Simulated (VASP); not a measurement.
# Y2Te3 (Y2Te3 (Fddd)) (Fddd) in VASP: single point with r2SCAN

Aim: the single point of Y2Te3 (Y2Te3 (Fddd)) with r2SCAN.

Everything below comes from runs of VASP 6.6.1. Logs are shortened: lines on timing, memory, paths and dates and some standing lists are left out, and cuts for length are marked.

## Step 1: The cell of the first run

Symmetry: Fddd, No. 70, orthorhombic system. The conventional cell has a = 8.765 Å, b = 12.341 Å, c = 26.190 Å, α = 90.00°, β = 90.00°, γ = 90.00°. Within 4.1 Å of Y (site symmetry 2) lie 6 Te at 3.08 to 3.10 Å. Y (site symmetry 2) has 6 Te at 3.08 to 3.09 Å within 4.0 Å. Within 4.1 Å of Te (site symmetry 2) lie 4 Y at 3.08 to 3.09 Å. Te (site symmetry 1) has 4 Y at 3.08 to 3.10 Å within 4.0 Å.

## Step 2: Single point, r2SCAN

POSCAR reads:

```
Y2Te3
1.0
    0.0000000000      6.1704347262     13.0948770253
    4.3824247808      0.0000000000     13.0948770253
    4.3824247808      6.1704347262      0.0000000000
Y Te
8 12
Direct
    0.3330748399      0.3330748399      0.1669251601
    0.1669251601      0.1669251601      0.3330748399
    0.9169251601      0.9169251601      0.0830748399
    0.0830748399      0.0830748399      0.9169251601
    0.9989624699      0.9989624699      0.5010375301
    0.5010375301      0.5010375301      0.9989624699
    0.2510375301      0.2510375301      0.7489624699
    0.7489624699      0.7489624699      0.2510375301
    0.0008649970      0.4991350030      0.4991350030
    0.4991350030      0.0008649970      0.0008649970
    0.2491350030      0.7508649970      0.7508649970
    0.7508649970      0.2491350030      0.2491350030
    0.6651176311      0.1700677160      0.8361452596
    0.8361452596      0.3286693932      0.6651176311
    0.3286693932      0.8361452596      0.1700677160
    0.1700677160      0.6651176311      0.3286693932
    0.5848823689      0.0799322840      0.4138547404
    0.4138547404      0.9213306068      0.5848823689
    0.9213306068      0.4138547404      0.0799322840
    0.0799322840      0.5848823689      0.9213306068
```

INCAR.step1 reads:

```
PREC = Accurate
ENCUT = 520
ISMEAR = -1
SIGMA = 0.01
LREAL = Auto
LASPH = T
NELM = 60
NBANDS = 96
GGA = PE
ALGO = Normal
EDIFF = 1E-4
LWAVE = T
LCHARG = F
KPAR = 4
```

INCAR.step2 reads:

```
PREC = Accurate
ENCUT = 520
EDIFF = 1E-6
ISMEAR = -1
SIGMA = 0.01
LREAL = Auto
LASPH = T
NELM = 60
ALGO = Normal
ISIF = 2
LWAVE = F
LCHARG = F
METAGGA = R2SCAN
LMIXTAU = T
NBANDS = 96
ISTART = 1
KPAR = 4
```

KPOINTS reads:

```
regular mesh
0
Gamma
  4 4 4
```

Potentials or basis: VASP PAW PBE potentials, release 64 (Y_sv, Te).

Command:

```bash
cat potpaw_PBE.64/Y_sv/POTCAR potpaw_PBE.64/Te/POTCAR > POTCAR
cp INCAR.step1 INCAR
mpirun -np 4 vasp_std > vasp.out
cp INCAR.step2 INCAR
mpirun -np 4 vasp_std > vasp.out
```

OUTCAR:

```text
PREC = Accurate
   ENCUT = 520
   EDIFF = 1E-6
   ISMEAR = -1
   LREAL = Auto
   LASPH = T
   NELM = 60
   ISIF = 2
   METAGGA = R2SCAN
   ISTART = 1

 ion  position               nearest neighbor table
   1  0.333  0.333  0.167-  20 3.08  17 3.08   9 3.08  10 3.08  16 3.10  13 3.10   2 4.35   7 4.35
                             7 4.35
   2  0.167  0.167  0.333-  19 3.08  18 3.08   9 3.08  10 3.08  14 3.10  15 3.10   1 4.35   8 4.35
                             8 4.35
   3  0.917  0.917  0.083-  16 3.08  13 3.08  11 3.08  12 3.08  20 3.10  17 3.10   4 4.35   5 4.35
                             5 4.35
   4  0.083  0.083  0.917-  15 3.08  14 3.08  11 3.08  12 3.08  18 3.10  19 3.10   3 4.35   6 4.35
                             6 4.35
   5  0.999  0.999  0.501-  14 3.08  15 3.08  13 3.08  16 3.08  11 3.09  12 3.09   3 4.35   3 4.35

   6  0.501  0.501  0.999-  16 3.08  13 3.08  15 3.08  14 3.08  11 3.09  12 3.09   4 4.35   4 4.35

   7  0.251  0.251  0.749-  18 3.08  19 3.08  17 3.08  20 3.08   9 3.09  10 3.09   1 4.35   1 4.35

   8  0.749  0.749  0.251-  20 3.08  17 3.08  19 3.08  18 3.08   9 3.09  10 3.09   2 4.35   2 4.35

   9  0.001  0.499  0.499-   1 3.08   2 3.08   7 3.09   8 3.09
  10  0.499  0.001  0.001-   1 3.08   2 3.08   7 3.09   8 3.09
  11  0.249  0.751  0.751-   3 3.08   4 3.08   5 3.09   6 3.09
  12  0.751  0.249  0.249-   3 3.08   4 3.08   5 3.09   6 3.09
  13  0.665  0.170  0.836-   6 3.08   5 3.08   3 3.08   1 3.10
  14  0.836  0.329  0.665-   5 3.08   6 3.08   4 3.08   2 3.10
  15  0.329  0.836  0.170-   5 3.08   6 3.08   4 3.08   2 3.10
  16  0.170  0.665  0.329-   6 3.08   5 3.08   3 3.08   1 3.10
  17  0.585  0.080  0.414-   8 3.08   7 3.08   1 3.08   3 3.10
  18  0.414  0.921  0.585-   7 3.08   8 3.08   2 3.08   4 3.10
  19  0.921  0.414  0.080-   7 3.08   8 3.08   2 3.08   4 3.10
  20  0.080  0.585  0.921-   8 3.08   7 3.08   1 3.08   3 3.10

  LATTYP: Found a face centered orthorhombic cell.
 ALAT       =     8.7648495616
 B/A-ratio  =     1.4079955812
 C/A-ratio  =     2.9880437612

  Lattice vectors:

 A1 = (   0.0000000000,   6.1704347262,  13.0948770253)
 A2 = (   4.3824247808,   0.0000000000,  13.0948770253)
 A3 = (   4.3824247808,   6.1704347262,   0.0000000000)

Analysis of symmetry for initial positions (statically):
=====================================================================
 Subroutine PRICEL returns:
 Original cell was already a primitive cell.

 Routine SETGRP: Setting up the symmetry group for a
 face centered orthorhombic supercell.

 Subroutine GETGRP returns: Found  8 space group operations
 (whereof  4 operations were pure point group operations)
 out of a pool of  8 trial point group operations.

The static configuration has the point symmetry D_2 .
 The point group associated with its full space group is D_2h.

Analysis of symmetry for dynamics (positions and initial velocities):
=====================================================================
 Subroutine PRICEL returns:
 Original cell was already a primitive cell.

 Routine SETGRP: Setting up the symmetry group for a
 face centered orthorhombic supercell.

 Subroutine GETGRP returns: Found  8 space group operations
 (whereof  4 operations were pure point group operations)
 out of a pool of  8 trial point group operations.

The dynamic configuration has the point symmetry D_2 .
 The point group associated with its full space group is D_2h.

 Subroutine INISYM returns: Found  8 space group operations
 (whereof  4 operations are pure point group operations),
 and found     1 'primitive' translations

----------------------------------------------------------------------------------------

                                     Primitive cell

  volume of cell :     708.2093

  direct lattice vectors                    reciprocal lattice vectors
     0.000000000  6.170434726 13.094877025    -0.114092089  0.081031568  0.038182871
     4.382424781  0.000000000 13.094877025     0.114092089 -0.081031568  0.038182871
     4.382424781  6.170434726  0.000000000     0.114092089  0.081031568 -0.038182871

  length of vectors
    14.475844328 13.808745463  7.568349336     0.145055339  0.145055339  0.145055339

  position of ions in fractional coordinates (direct lattice)
     0.333074840  0.333074840  0.166925160
     0.166925160  0.166925160  0.333074840
     0.916925160  0.916925160  0.083074840
     0.083074840  0.083074840  0.916925160
     0.998962470  0.998962470  0.501037530
     0.501037530  0.501037530  0.998962470
[... 12 lines left out ...]
     0.921330607  0.413854740  0.079932284
     0.079932284  0.584882369  0.921330607

  ion indices of the primitive-cell ions
   primitive index   ion index
                 1           1
                 2           2
                 3           3
                 4           4
                 5           5
                 6           6
[... 12 lines left out ...]
                19          19
                20          20

----------------------------------------------------------------------------------------

 KPOINTS: regular mesh

Automatic generation of k-mesh.
 Grid dimensions read from file:
 generate k-points for:    4    4    4

 Generating k-lattice:

  Cartesian coordinates                     Fractional coordinates (reciprocal lattice)
    -0.028523022  0.020257892  0.009545718     0.250000000  0.000000000  0.000000000
     0.028523022 -0.020257892  0.009545718     0.000000000  0.250000000 -0.000000000
     0.028523022  0.020257892 -0.009545718     0.000000000 -0.000000000  0.250000000

  Length of vectors
     0.036263835  0.036263835  0.036263835

  Shift w.r.t. Gamma in fractional coordinates (k-lattice)
     0.000000000  0.000000000  0.000000000

 Subroutine IBZKPT returns following result:
 ===========================================

 Found     18 irreducible k-points:

 Following reciprocal coordinates:
            Coordinates               Weight
  0.000000  0.000000  0.000000      1.000000
  0.250000  0.000000  0.000000      8.000000
  0.500000  0.000000  0.000000      4.000000
  0.250000  0.250000  0.000000      2.000000
  0.500000  0.250000  0.000000      8.000000
 -0.250000  0.250000 -0.000000      4.000000
[... 10 lines left out ...]
 -0.250000  0.250000  0.500000      2.000000
  0.000000  0.500000  0.500000      1.000000
   k-points           NKPTS =     18   k-points in BZ     NKDIM =     18   number of bands    NBANDS=     96
   number of dos      NEDOS =    301   number of ions     NIONS =     20
   total plane-waves  NPLWV = 653184
   dimension x,y,z NGX =   108 NGY =  108 NGZ =   56
   dimension x,y,z NGXF=   216 NGYF=  216 NGZF=  112
   ions per type =               8  12
   NGX,Y,Z   is equivalent  to a cutoff of  12.40, 13.00, 12.30 a.u.
   NGXF,Y,Z  is equivalent  to a cutoff of  24.81, 26.00, 24.60 a.u.
 SYSTEM =  unknown system
   PREC   = accura    normal or accurate (medium, high low for compatibility)
   ISTART =      1    job   : 0-new  1-cont  2-samecut
   ICHARG =      0    charge: 1-file 2-atom 10-const
   ISPIN  =      1    spin polarized calculation?
   LNONCOLLINEAR =      F non collinear calculations
   LSORBIT =      F    spin-orbit coupling
   LASPH  =      T    aspherical Exc in radial PAW
   ENCUT  =  520.0 eV  38.22 Ry    6.18 a.u.  26.92 25.68 14.07*2*pi/ulx,y,z
   NELM   =     60;   NELMIN=  2; NELMDL=  0     # of ELM steps
   EDIFF  = 0.1E-05   stopping-criterion for ELM
   LREAL  =      T    real-space projection
   EDIFFG = 0.1E-04   stopping-criterion for IOM
   NSW    =      0    number of steps for IOM
   IBRION =     -1    ionic relax: 0-MD 1-quasi-New 2-CG
   NFREE  =      0    steps in history (QN), initial steepest desc. (CG)
   ISIF   =      2    stress and relaxation
   ISYM   =      2    0-nonsym 1-usesym 2-fastsym
   POTIM  = 0.5000    time-step for ionic-motion
   TEBEG  =    0.0;   TEEND  =   0.0 temperature during run
   PSTRESS=    0.0 pullay stress
   NELECT =     160.0000    total number of electrons
   NUPDOWN=      -1.0000    fix difference up-down
   EMIN   =  10.00;   EMAX   =-10.00  energy-range for DOS
   EFERMI =   0.00;   METHOD = LEGACY
   ISMEAR =    -1;   SIGMA  =   0.01  broadening in eV -4-tet -1-fermi 0-gaus
   EFERMI_NEDOS =   21; number of points for ismear=-14 and -15
   IALGO  =     38    algorithm
   IMIX   =      4    mixing-type and parameters
     AMIX     =   0.40;   BMIX     =  1.00
     AMIX_MAG =   1.60;   BMIX_MAG =  1.00
  volume/ion in A,a.u.               =      35.41       238.96
  Fermi-wavevector in a.u.,A,eV,Ry     =   0.997074  1.884198 13.526335  0.994158
  Thomas-Fermi vector in A             =   2.129206
   LORBIT       =      0    0 simple, 1 ext, 2 COOP (PROOUT), +10 PAW based schemes
   METAGGA = R2SCAN    functional components
   LHFCALC =     F    Hartree Fock is set to
   AEXX    =    0.0000 exact exchange contribution
   IVDW    =     0    specifies the selected vdW correction
   LEPSILON=     F    determine dielectric tensor
   LRPA    =     F    only Hartree local field effects (RPA)
 non-spin polarized calculation
  energy-cutoff  :      520.00
  volume of cell :      708.21
 maximum number of plane-waves:     19120
   NGX = 53   NGY = 51   NGZ = 29

 number of electron     159.9999998 magnetization

 Free energy of the ion-electron system (eV)
  ---------------------------------------------------
  ext. energy  EPLUGINS =         0.00000000
  ---------------------------------------------------
  free energy    TOTEN  =      -501.43996465 eV

  energy without entropy =     -501.43996465  energy(sigma->0) =     -501.43996465

 E-fermi :   3.7291     XC(G=0):  -9.1553

 val. band max:        3.4183244754   @ k =   0.0000   0.0000   0.0000
 cond. band min:       4.4168185436   @ k =   0.5000   0.0000   0.5000
 fundamental gap:      0.9984940682
 Fermi energy:         3.7291288430

 k-point     1 :       0.0000    0.0000    0.0000
  band No.  band energies     occupation
      1     -40.9745      2.00000
      2     -40.9745      2.00000
      3     -40.9728      2.00000
      4     -40.9728      2.00000
      5     -40.8222      2.00000
      6     -40.8213      2.00000
[... 1699 lines left out ...]
     91       6.5410      0.00000
     92       6.5410      0.00000
 [bands above 92 left out]

------------------------ aborting loop because EDIFF is reached ----------------------------------------

  FORCE on cell =-STRESS in cart. coord.  units (eV):
  Direction    XX          YY          ZZ          XY          YZ          ZX
  --------------------------------------------------------------------------------------
  -------------------------------------------------------------------------------------
  Total        0.1022328      0.0869353      0.1122271      0.0000000      0.0000000      0.0000000
  in kB        0.2312806      0.1966731      0.2538907      0.0000000      0.0000000      0.0000000
  external PRESSURE =       0.2272815 kB  Pullay stress =       0.0000000 kB

 VOLUME and BASIS-vectors are now :
 -----------------------------------------------------------------------------
  energy-cutoff  :      520.00
  volume of cell :      708.21
      direct lattice vectors                 reciprocal lattice vectors
     0.000000000  6.170434726 13.094877025    -0.114092089  0.081031568  0.038182871
     4.382424781  0.000000000 13.094877025     0.114092089 -0.081031568  0.038182871
     4.382424781  6.170434726  0.000000000     0.114092089  0.081031568 -0.038182871

 POSITION                                       TOTAL-FORCE (eV/Angst)
 -----------------------------------------------------------------------------------
      2.19121      3.08522      8.72315        -0.000000      0.000000      0.004408
      2.19121      3.08522      4.37173        -0.000000      0.000000     -0.004408
      4.38242      6.17043     24.01404         0.000000     -0.000000     -0.004408
      4.38242      6.17043      2.17571         0.000000     -0.000000      0.004408
      6.57364      9.25565     26.16258         0.000000      0.000000     -0.006063
      6.57364      9.25565     13.12205         0.000000      0.000000      0.006063
[... 12 lines left out ...]
      2.16398      6.17823     17.48409         0.000422     -0.004670     -0.002010
      6.60087      6.17823      8.70567        -0.000422     -0.004670      0.002010
 -----------------------------------------------------------------------------------
    total drift:                               -0.000000      0.000000     -0.000000

  FREE ENERGIE OF THE ION-ELECTRON SYSTEM (eV)
  ---------------------------------------------------
  free  energy   TOTEN  =      -501.4399646470 eV

  energy  without entropy=     -501.4399646470  energy(sigma->0) =     -501.43996465
```

Run time: 48 min. Hardware: 4 MPI ranks of Intel Xeon 6975P-C (Granite Rapids), shared host; peak memory 1.9 GiB.

What came out:

| Item | Value |
| --- | --- |
| Free energy | -501.4400 eV |
| Pressure | 0.0 GPa |
| Largest force | 0.006 eV/Å |
| Band gap on the k mesh | 1.00 eV, indirect (least direct gap 1.01 eV) |

Forces in eV/Å, atoms in the order of the input:
```
Y    0.000  0.000  0.004
Y    0.000  0.000 -0.004
Y    0.000  0.000 -0.004
Y    0.000  0.000  0.004
Y    0.000  0.000 -0.006
Y    0.000  0.000  0.006
Y    0.000  0.000  0.006
Y    0.000  0.000 -0.006
Te   0.005  0.000  0.000
Te  -0.005  0.000  0.000
Te  -0.005  0.000  0.000
Te   0.005  0.000  0.000
Te   0.000 -0.005 -0.002
Te   0.000 -0.005  0.002
Te   0.000  0.005  0.002
Te   0.000  0.005 -0.002
Te   0.000  0.005  0.002
Te   0.000  0.005 -0.002
Te   0.000 -0.005 -0.002
Te   0.000 -0.005  0.002
```

Levels at points of the mesh, in eV from the valence-band top:
```csv
k point,band 76,band 77,band 78,band 79,band 80,band 81,band 82,band 83,band 84,band 85
"(0.00, 0.00, 0.00)",-0.98,-0.59,0.00,0.00,0.00,1.01,2.04,2.17,2.18,2.40
"(0.50, 0.00, 0.00)",-1.05,-0.76,-0.74,-0.67,-0.46,1.81,2.01,2.05,2.13,2.30
"(0.50, 0.50, 0.00)",-0.93,-0.37,-0.37,-0.23,-0.23,1.58,1.58,2.24,2.24,2.41
"(0.50, 0.00, 0.50)",-0.97,-0.82,-0.82,-0.73,-0.73,1.00,1.00,1.50,1.50,2.20
"(0.00, 0.50, 0.50)",-1.12,-0.94,-0.94,-0.65,-0.65,1.35,1.35,1.56,1.56,1.83
```

Caveat: the PAW data sets were made with another functional, which shifts forces and pressure a little; spin-orbit coupling is left out, which moves the levels of the heavy elements. r2SCAN opens gaps a little over a GGA but as a rule still falls short of measured ones.
